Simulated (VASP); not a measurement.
Runs of VASP 6.6.1 on HfB. Symmetry: Fm-3m, No. 225, cubic system. Conventional cell: a = 4.620 Å, b = 4.620 Å, c = 4.620 Å, α = 90.00°, β = 90.00°, γ = 90.00°. Hf (site symmetry m-3m) is surrounded by 6 B at 2.31 Å. B (site symmetry m-3m) is surrounded by 6 Hf at 2.31 Å. 

```csv
task,level,potentials or basis,cell,k mesh,cutoff (eV),smearing,ladder,mesh quality,gap on the mesh (eV),pressure (GPa),relaxed volume (Å³/atom)
relaxation of cell and atoms,BLYP+D3(BJ),"VASP PAW PBE potentials, release 64 (Hf_pv, B)",relaxed,10 × 10 × 10,600,fermi-dirac 0.05 eV,-,not flagged,none,-0.1,(b)
single point,LDA,"VASP PAW LDA potentials, release 64 (Hf_pv, B)",as given,10 × 10 × 10,520,gaussian 0.1 eV,-,not flagged,none,19.7,-
relaxation of cell and atoms,BLYP+D4,"VASP PAW PBE potentials, release 64 (Hf_pv, B)",relaxed,10 × 10 × 10,600,fermi-dirac 0.05 eV,-,not flagged,none,-0.1,14.06
relaxation of cell and atoms,PBE,"VASP PAW PBE potentials, release 64 (Hf_pv, B)",relaxed,10 × 10 × 10,600,fermi-dirac 0.05 eV,-,not flagged,none,0.0,(a)
single point,PBE,"VASP PAW PBE potentials, release 64 (Hf_sv_GW, B_GW)",as given,6 × 6 × 6,500,gaussian 0.02 eV,-,coarse,none,30.6,-
electron localisation function,PBEsol,"VASP PAW PBE potentials, release 64 (Hf_pv, B)",as given,10 × 10 × 10,520,gaussian 0.02 eV,-,not flagged,none,24.0,-
single point,PBE,"VASP PAW PBE potentials, release 64 (Hf_sv_GW, B_GW)",as given,5 × 5 × 5,350,gaussian 0.02 eV,-,coarse,none,-,-
single point,PBEsol,"VASP PAW PBE potentials, release 64 (Hf_pv, B)",as given,10 × 10 × 10,520,fermi-dirac 0.05 eV,free,not flagged,none,24.3,-
relaxation of cell and atoms,BLYP+D3,"VASP PAW PBE potentials, release 64 (Hf_pv, B)",relaxed,10 × 10 × 10,600,fermi-dirac 0.05 eV,-,not flagged,none,-0.1,14.04
relaxation of cell and atoms,vdW-DF-cx,"VASP PAW PBE potentials, release 64 (Hf_pv, B)",relaxed,10 × 10 × 10,600,fermi-dirac 0.05 eV,-,not flagged,none,0.0,13.90
relaxation of cell and atoms,rev-vdW-DF2,"VASP PAW PBE potentials, release 64 (Hf_pv, B)",relaxed,10 × 10 × 10,600,fermi-dirac 0.05 eV,-,not flagged,none,0.0,(c)
```

Alike in all rows: no spin polarisation.

**Question.** Fill in the values left out.

**Answer.** (a) 14.13; (b) 13.82; (c) 13.98.

Caveats: some runs use coarse meshes; the PAW data sets were made with another functional, which shifts forces and pressure a little (some runs); pairwise dispersion overbinds metals, which lowers pressure and volume (some runs); so large a pressure means that the cell lies far from this level's equilibrium, or that cutoff or potentials fall short (some runs); the potentials were made for another functional, which shifts forces and pressure (some runs); the pressure on the cell as given is tens of GPa (some runs); the cutoff is under 1.25 times the usual one of these potentials, so pressure, stress and relaxed cells hold a basis-set (Pulay) error (some runs).

A k mesh can miss the band edges, and the runs leave out spin-orbit coupling on Hf.

A gap of «none» marks a metal or a gap under the smearing width.

Not every run made on this cell is shown here.

Run times: 11 timed runs behind this (inputs of 2 atoms) needed 4.3 s to 6.6 min of wall time each (median 56 s), on one MPI rank of various AMD EPYC and Intel Xeon processors. Among them: PBE single point (2 runs), 5 to 7.5 s each; PBEsol single point, 14 s; BLYP+D3 cell relaxation, 56 s; BLYP+D4 cell relaxation, 91 s; PBE cell relaxation, 91 s; vdW-DF-cx cell relaxation, 6.6 min. Launch command: `mpirun -np 1 vasp_std > vasp.out`. Each time covers all that its run computed. The hosts were shared with other jobs, which can slow a run.
